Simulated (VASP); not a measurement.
# Cs7RbSn8I24 (a cell with a defect) in VASP: single point with LDA

Aim: the single point of Cs7RbSn8I24 (a cell with a defect) with LDA.

Everything below comes from runs of VASP 6.6.1. Logs are shortened: lines on timing, memory, paths and dates and some standing lists are left out, and cuts for length are marked.

## (1) The cell of the first run

The cell holds a defect, 40 atoms: a = 12.572 Å, b = 12.572 Å, c = 12.572 Å, α = 90.00°, β = 90.00°, γ = 90.00°.

## (2) Single point, LDA

The input, INCAR:

```
  PREC = Accurate
  ENCUT = 520
  EDIFF = 1E-6
  ISMEAR = 0
  SIGMA = 0.01
  LREAL = Auto
  LASPH = True
  NELM = 80
  ALGO = Normal
  ISIF = 2
  LWAVE = False
  LCHARG = False
  GGA = CA
  NBANDS = 202
  LUSENCCL = False
```

The input, KPOINTS:

```
regular mesh
0
Gamma
  2 2 2
```

The input, POSCAR:

```
Cs7RbSn8I24
1.0
   12.5724560000      0.0000000000      0.0000000000
    0.0000000000     12.5724560000      0.0000000000
    0.0000000000      0.0000000000     12.5724560000
Rb Cs Sn I
1 7 8 24
Direct
    0.2500000000      0.2500000000      0.2500000000
    0.2500000000      0.2500000000      0.7500000000
    0.2500000000      0.7500000000      0.2500000000
    0.2500000000      0.7500000000      0.7500000000
    0.7500000000      0.2500000000      0.2500000000
    0.7500000000      0.2500000000      0.7500000000
    0.7500000000      0.7500000000      0.2500000000
    0.7500000000      0.7500000000      0.7500000000
    0.0000000000      0.0000000000      0.0000000000
    0.0000000000      0.0000000000      0.5000000000
    0.0000000000      0.5000000000      0.0000000000
    0.0000000000      0.5000000000      0.5000000000
    0.5000000000      0.0000000000      0.0000000000
    0.5000000000      0.0000000000      0.5000000000
    0.5000000000      0.5000000000      0.0000000000
    0.5000000000      0.5000000000      0.5000000000
    0.2500000000      0.0000000000      0.0000000000
    0.2500000000      0.0000000000      0.5000000000
    0.2500000000      0.5000000000      0.0000000000
    0.2500000000      0.5000000000      0.5000000000
    0.7500000000      0.0000000000      0.0000000000
    0.7500000000      0.0000000000      0.5000000000
    0.7500000000      0.5000000000      0.0000000000
    0.7500000000      0.5000000000      0.5000000000
    0.0000000000      0.0000000000      0.2500000000
    0.0000000000      0.0000000000      0.7500000000
    0.0000000000      0.5000000000      0.2500000000
    0.0000000000      0.5000000000      0.7500000000
    0.5000000000      0.0000000000      0.2500000000
    0.5000000000      0.0000000000      0.7500000000
    0.5000000000      0.5000000000      0.2500000000
    0.5000000000      0.5000000000      0.7500000000
    0.0000000000      0.2500000000      0.0000000000
    0.0000000000      0.2500000000      0.5000000000
    0.0000000000      0.7500000000      0.0000000000
    0.0000000000      0.7500000000      0.5000000000
    0.5000000000      0.2500000000      0.0000000000
    0.5000000000      0.2500000000      0.5000000000
    0.5000000000      0.7500000000      0.0000000000
    0.5000000000      0.7500000000      0.5000000000
```

Potentials or basis: VASP PAW LDA potentials, release 64 (Rb_sv, Cs_sv, Sn_d, I).

On the command line:

```console
$ cat potpaw_LDA.64/Rb_sv/POTCAR potpaw_LDA.64/Cs_sv/POTCAR potpaw_LDA.64/Sn_d/POTCAR potpaw_LDA.64/I/POTCAR > POTCAR
$ mpirun -np 1 vasp_std > vasp.out
```

OUTCAR:

```text
PREC = Accurate
   ENCUT = 520
   EDIFF = 1E-6
   ISMEAR = 0
   LREAL = Auto
   LASPH = True
   NELM = 80
   ISIF = 2
   GGA = CA

 ion  position               nearest neighbor table
   1  0.250  0.250  0.250-  17 4.45  18 4.45  19 4.45  20 4.45  25 4.45  27 4.45  29 4.45  31 4.45
                            33 4.45  34 4.45  37 4.45  38 4.45
   2  0.250  0.250  0.750-
   3  0.250  0.750  0.250-
   4  0.250  0.750  0.750-
   5  0.750  0.250  0.250-
   6  0.750  0.250  0.750-
   7  0.750  0.750  0.250-
   8  0.750  0.750  0.750-
   9  0.000  0.000  0.000-  17 3.14  21 3.14  25 3.14  26 3.14  33 3.14  35 3.14
  10  0.000  0.000  0.500-  18 3.14  22 3.14  25 3.14  26 3.14  34 3.14  36 3.14
  11  0.000  0.500  0.000-  19 3.14  23 3.14  27 3.14  28 3.14  33 3.14  35 3.14
  12  0.000  0.500  0.500-  20 3.14  24 3.14  27 3.14  28 3.14  34 3.14  36 3.14
  13  0.500  0.000  0.000-  17 3.14  21 3.14  29 3.14  30 3.14  37 3.14  39 3.14
  14  0.500  0.000  0.500-  18 3.14  22 3.14  29 3.14  30 3.14  38 3.14  40 3.14
  15  0.500  0.500  0.000-  19 3.14  23 3.14  31 3.14  32 3.14  37 3.14  39 3.14
  16  0.500  0.500  0.500-  20 3.14  24 3.14  31 3.14  32 3.14  38 3.14  40 3.14
  17  0.250  0.000  0.000-   9 3.14  13 3.14   1 4.45
  18  0.250  0.000  0.500-  10 3.14  14 3.14   1 4.45
  19  0.250  0.500  0.000-  11 3.14  15 3.14   1 4.45
  20  0.250  0.500  0.500-  12 3.14  16 3.14   1 4.45
  21  0.750  0.000  0.000-   9 3.14  13 3.14
  22  0.750  0.000  0.500-  10 3.14  14 3.14
  23  0.750  0.500  0.000-  11 3.14  15 3.14
  24  0.750  0.500  0.500-  12 3.14  16 3.14
  25  0.000  0.000  0.250-   9 3.14  10 3.14   1 4.45
  26  0.000  0.000  0.750-   9 3.14  10 3.14
  27  0.000  0.500  0.250-  11 3.14  12 3.14   1 4.45
  28  0.000  0.500  0.750-  11 3.14  12 3.14
  29  0.500  0.000  0.250-  13 3.14  14 3.14   1 4.45
  30  0.500  0.000  0.750-  13 3.14  14 3.14
  31  0.500  0.500  0.250-  15 3.14  16 3.14   1 4.45
  32  0.500  0.500  0.750-  15 3.14  16 3.14
  33  0.000  0.250  0.000-   9 3.14  11 3.14   1 4.45
  34  0.000  0.250  0.500-  10 3.14  12 3.14   1 4.45
  35  0.000  0.750  0.000-   9 3.14  11 3.14
  36  0.000  0.750  0.500-  10 3.14  12 3.14
  37  0.500  0.250  0.000-  13 3.14  15 3.14   1 4.45
  38  0.500  0.250  0.500-  14 3.14  16 3.14   1 4.45
  39  0.500  0.750  0.000-  13 3.14  15 3.14
  40  0.500  0.750  0.500-  14 3.14  16 3.14

  LATTYP: Found a simple cubic cell.
 ALAT       =    12.5724560000

  Lattice vectors:

 A1 = (  12.5724560000,   0.0000000000,   0.0000000000)
 A2 = (   0.0000000000,  12.5724560000,   0.0000000000)
 A3 = (   0.0000000000,   0.0000000000,  12.5724560000)

Analysis of symmetry for initial positions (statically):
=====================================================================
 Subroutine PRICEL returns:
 Original cell was already a primitive cell.

 Routine SETGRP: Setting up the symmetry group for a
 simple cubic supercell.

 Subroutine GETGRP returns: Found 48 space group operations
 (whereof  6 operations were pure point group operations)
 out of a pool of 48 trial point group operations.

The static configuration has the point symmetry C_3v.
 The point group associated with its full space group is O_h .

Analysis of symmetry for dynamics (positions and initial velocities):
=====================================================================
 Subroutine PRICEL returns:
 Original cell was already a primitive cell.

 Routine SETGRP: Setting up the symmetry group for a
 simple cubic supercell.

 Subroutine GETGRP returns: Found 48 space group operations
 (whereof  6 operations were pure point group operations)
 out of a pool of 48 trial point group operations.

The dynamic configuration has the point symmetry C_3v.
 The point group associated with its full space group is O_h .

 Subroutine INISYM returns: Found 48 space group operations
 (whereof  6 operations are pure point group operations),
 and found     1 'primitive' translations

----------------------------------------------------------------------------------------

                                     Primitive cell

  volume of cell :    1987.2860

  direct lattice vectors                    reciprocal lattice vectors
    12.572456000  0.000000000  0.000000000     0.079538954  0.000000000  0.000000000
     0.000000000 12.572456000  0.000000000     0.000000000  0.079538954  0.000000000
     0.000000000  0.000000000 12.572456000     0.000000000  0.000000000  0.079538954

  length of vectors
    12.572456000 12.572456000 12.572456000     0.079538954  0.079538954  0.079538954

  position of ions in fractional coordinates (direct lattice)
     0.250000000  0.250000000  0.250000000
     0.250000000  0.250000000  0.750000000
     0.250000000  0.750000000  0.250000000
     0.250000000  0.750000000  0.750000000
     0.750000000  0.250000000  0.250000000
     0.750000000  0.250000000  0.750000000
[... 32 lines left out ...]
     0.500000000  0.750000000  0.000000000
     0.500000000  0.750000000  0.500000000

  ion indices of the primitive-cell ions
   primitive index   ion index
                 1           1
                 2           2
                 3           3
                 4           4
                 5           5
                 6           6
[... 32 lines left out ...]
                39          39
                40          40

----------------------------------------------------------------------------------------

 KPOINTS: regular mesh

Automatic generation of k-mesh.
 Grid dimensions read from file:
 generate k-points for:    2    2    2

 Generating k-lattice:

  Cartesian coordinates                     Fractional coordinates (reciprocal lattice)
     0.039769477  0.000000000  0.000000000     0.500000000  0.000000000  0.000000000
     0.000000000  0.039769477  0.000000000     0.000000000  0.500000000  0.000000000
     0.000000000  0.000000000  0.039769477     0.000000000  0.000000000  0.500000000

  Length of vectors
     0.039769477  0.039769477  0.039769477

  Shift w.r.t. Gamma in fractional coordinates (k-lattice)
     0.000000000  0.000000000  0.000000000

 Subroutine IBZKPT returns following result:
 ===========================================

 Found      4 irreducible k-points:

 Following reciprocal coordinates:
            Coordinates               Weight
  0.000000  0.000000  0.000000      1.000000
  0.500000  0.000000  0.000000      3.000000
  0.500000  0.500000  0.000000      3.000000
  0.500000  0.500000  0.500000      1.000000
   k-points           NKPTS =      4   k-points in BZ     NKDIM =      4   number of bands    NBANDS=    202
   number of dos      NEDOS =    301   number of ions     NIONS =     40
   total plane-waves  NPLWV = 884736
   dimension x,y,z NGX =    96 NGY =   96 NGZ =   96
   dimension x,y,z NGXF=   192 NGYF=  192 NGZF=  192
   ions per type =               1   7   8  24
   NGX,Y,Z   is equivalent  to a cutoff of  12.69, 12.69, 12.69 a.u.
   NGXF,Y,Z  is equivalent  to a cutoff of  25.39, 25.39, 25.39 a.u.
 SYSTEM =  unknown system
   PREC   = accura    normal or accurate (medium, high low for compatibility)
   ISTART =      0    job   : 0-new  1-cont  2-samecut
   ICHARG =      2    charge: 1-file 2-atom 10-const
   ISPIN  =      1    spin polarized calculation?
   LNONCOLLINEAR =      F non collinear calculations
   LSORBIT =      F    spin-orbit coupling
   LASPH  =      T    aspherical Exc in radial PAW
   ENCUT  =  520.0 eV  38.22 Ry    6.18 a.u.  23.38 23.38 23.38*2*pi/ulx,y,z
   NELM   =     80;   NELMIN=  2; NELMDL= -5     # of ELM steps
   EDIFF  = 0.1E-05   stopping-criterion for ELM
   LREAL  =      T    real-space projection
   EDIFFG = 0.1E-04   stopping-criterion for IOM
   NSW    =      0    number of steps for IOM
[... 5 lines left out ...]
   TEBEG  =    0.0;   TEEND  =   0.0 temperature during run
   PSTRESS=    0.0 pullay stress
   NELECT =     352.0000    total number of electrons
   NUPDOWN=      -1.0000    fix difference up-down
   EMIN   =  10.00;   EMAX   =-10.00  energy-range for DOS
   EFERMI =   0.00;   METHOD = LEGACY
   ISMEAR =     0;   SIGMA  =   0.01  broadening in eV -4-tet -1-fermi 0-gaus
   EFERMI_NEDOS =   21; number of points for ismear=-14 and -15
   IALGO  =     38    algorithm
   IMIX   =      4    mixing-type and parameters
     AMIX     =   0.40;   BMIX     =  1.00
     AMIX_MAG =   1.60;   BMIX_MAG =  1.00
  volume/ion in A,a.u.               =      49.68       335.27
  Fermi-wavevector in a.u.,A,eV,Ry     =   0.919395  1.737405 11.500837  0.845288
  Thomas-Fermi vector in A             =   2.044584
   LORBIT       =      0    0 simple, 1 ext, 2 COOP (PROOUT), +10 PAW based schemes
   GGA     = CA    functional components
   LHFCALC =     F    Hartree Fock is set to
   AEXX    =    0.0000 exact exchange contribution
   IVDW    =     0    specifies the selected vdW correction
   LEPSILON=     F    determine dielectric tensor
   LRPA    =     F    only Hartree local field effects (RPA)
 non-spin polarized calculation
 Gauss-broadening in eV      SIGMA  =   0.01
  energy-cutoff  :      520.00
  volume of cell :     1987.29
 maximum number of plane-waves:     53643
 NGX is ok and might be reduce to    96
   NGX = 47   NGY = 47   NGZ = 47

 number of electron     351.9999858 magnetization

 Free energy of the ion-electron system (eV)
  ---------------------------------------------------
  ext. energy  EPLUGINS =         0.00000000
  ---------------------------------------------------
  free energy    TOTEN  =      -126.45675354 eV

  energy without entropy =     -126.45675354  energy(sigma->0) =     -126.45675354

 E-fermi :   2.1781     XC(G=0):  -7.7060

 val. band max:        2.1102931690   @ k =   0.0000   0.0000   0.0000
 cond. band min:       2.5318643822   @ k =   0.0000   0.0000   0.0000
 fundamental gap:      0.4215712132
 Fermi energy:         2.1781296061

 k-point     1 :       0.0000    0.0000    0.0000
  band No.  band energies     occupation
      1     -25.4138      2.00000
      2     -19.8899      2.00000
      3     -19.8897      2.00000
      4     -19.8897      2.00000
      5     -19.8891      2.00000
      6     -19.8887      2.00000
[... 180 lines left out ...]
    187       3.2822      0.00000
    188       3.2822      0.00000

 k-point     2 :       0.5000    0.0000    0.0000
  band No.  band energies     occupation
      1     -25.4138      2.00000
      2     -19.8899      2.00000
      3     -19.8898      2.00000
      4     -19.8897      2.00000
      5     -19.8891      2.00000
      6     -19.8887      2.00000
[... 180 lines left out ...]
    187       4.6788      0.00000
    188       4.7423      0.00000

 k-point     3 :       0.5000    0.5000    0.0000
  band No.  band energies     occupation
      1     -25.4138      2.00000
      2     -19.8898      2.00000
      3     -19.8897      2.00000
      4     -19.8897      2.00000
      5     -19.8892      2.00000
      6     -19.8887      2.00000
[... 180 lines left out ...]
    187       4.6842      0.00000
    188       4.6842      0.00000

 k-point     4 :       0.5000    0.5000    0.5000
  band No.  band energies     occupation
      1     -25.4138      2.00000
      2     -19.8897      2.00000
      3     -19.8897      2.00000
      4     -19.8897      2.00000
      5     -19.8892      2.00000
      6     -19.8887      2.00000
[... 180 lines left out ...]
    187       4.6202      0.00000
    188       4.6202      0.00000
 [bands above 188 left out]

------------------------ aborting loop because EDIFF is reached ----------------------------------------

  FORCE on cell =-STRESS in cart. coord.  units (eV):
  Direction    XX          YY          ZZ          XY          YZ          ZX
  --------------------------------------------------------------------------------------
  -------------------------------------------------------------------------------------
  Total      -21.8207218    -21.8207218    -21.8207218     -0.0000000     -0.0000000     -0.0000000
  in kB      -17.5921663    -17.5921663    -17.5921663     -0.0000000     -0.0000000     -0.0000000
  external PRESSURE =     -17.5921663 kB  Pullay stress =       0.0000000 kB

 VOLUME and BASIS-vectors are now :
 -----------------------------------------------------------------------------
  energy-cutoff  :      520.00
  volume of cell :     1987.29
      direct lattice vectors                 reciprocal lattice vectors
    12.572456000  0.000000000  0.000000000     0.079538954  0.000000000  0.000000000
     0.000000000 12.572456000  0.000000000     0.000000000  0.079538954  0.000000000
     0.000000000  0.000000000 12.572456000     0.000000000  0.000000000  0.079538954

 POSITION                                       TOTAL-FORCE (eV/Angst)
 -----------------------------------------------------------------------------------
      3.14311      3.14311      3.14311         0.000000      0.000000     -0.000000
      3.14311      3.14311      9.42934         0.000000      0.000000     -0.000000
      3.14311      9.42934      3.14311         0.000000      0.000000      0.000000
      3.14311      9.42934      9.42934         0.000000      0.000000      0.000000
      9.42934      3.14311      3.14311         0.000000      0.000000      0.000000
      9.42934      3.14311      9.42934         0.000000      0.000000     -0.000000
[... 32 lines left out ...]
      6.28623      9.42934      0.00000         0.000229      0.000000     -0.000229
      6.28623      9.42934      6.28623         0.000229      0.000000      0.000229
 -----------------------------------------------------------------------------------
    total drift:                                0.000000     -0.000000      0.000000

  FREE ENERGIE OF THE ION-ELECTRON SYSTEM (eV)
  ---------------------------------------------------
  free  energy   TOTEN  =      -126.4567535394 eV

  energy  without entropy=     -126.4567535394  energy(sigma->0) =     -126.45675354
```

Wall time 2.8 min (1 × NVIDIA H100 80GB with 1 thread of AMD EPYC 7R13 (Zen 3), shared host); peak memory 2.7 GiB.

What came out:

```
Free energy            : -126.4568 eV
Pressure               : -1.8 GPa
Band gap on the k mesh : 0.42 eV
```

Caveat: semilocal functionals underestimate gaps, and a narrow one can read as zero; spin-orbit coupling is left out, which moves the levels of the heavy elements.
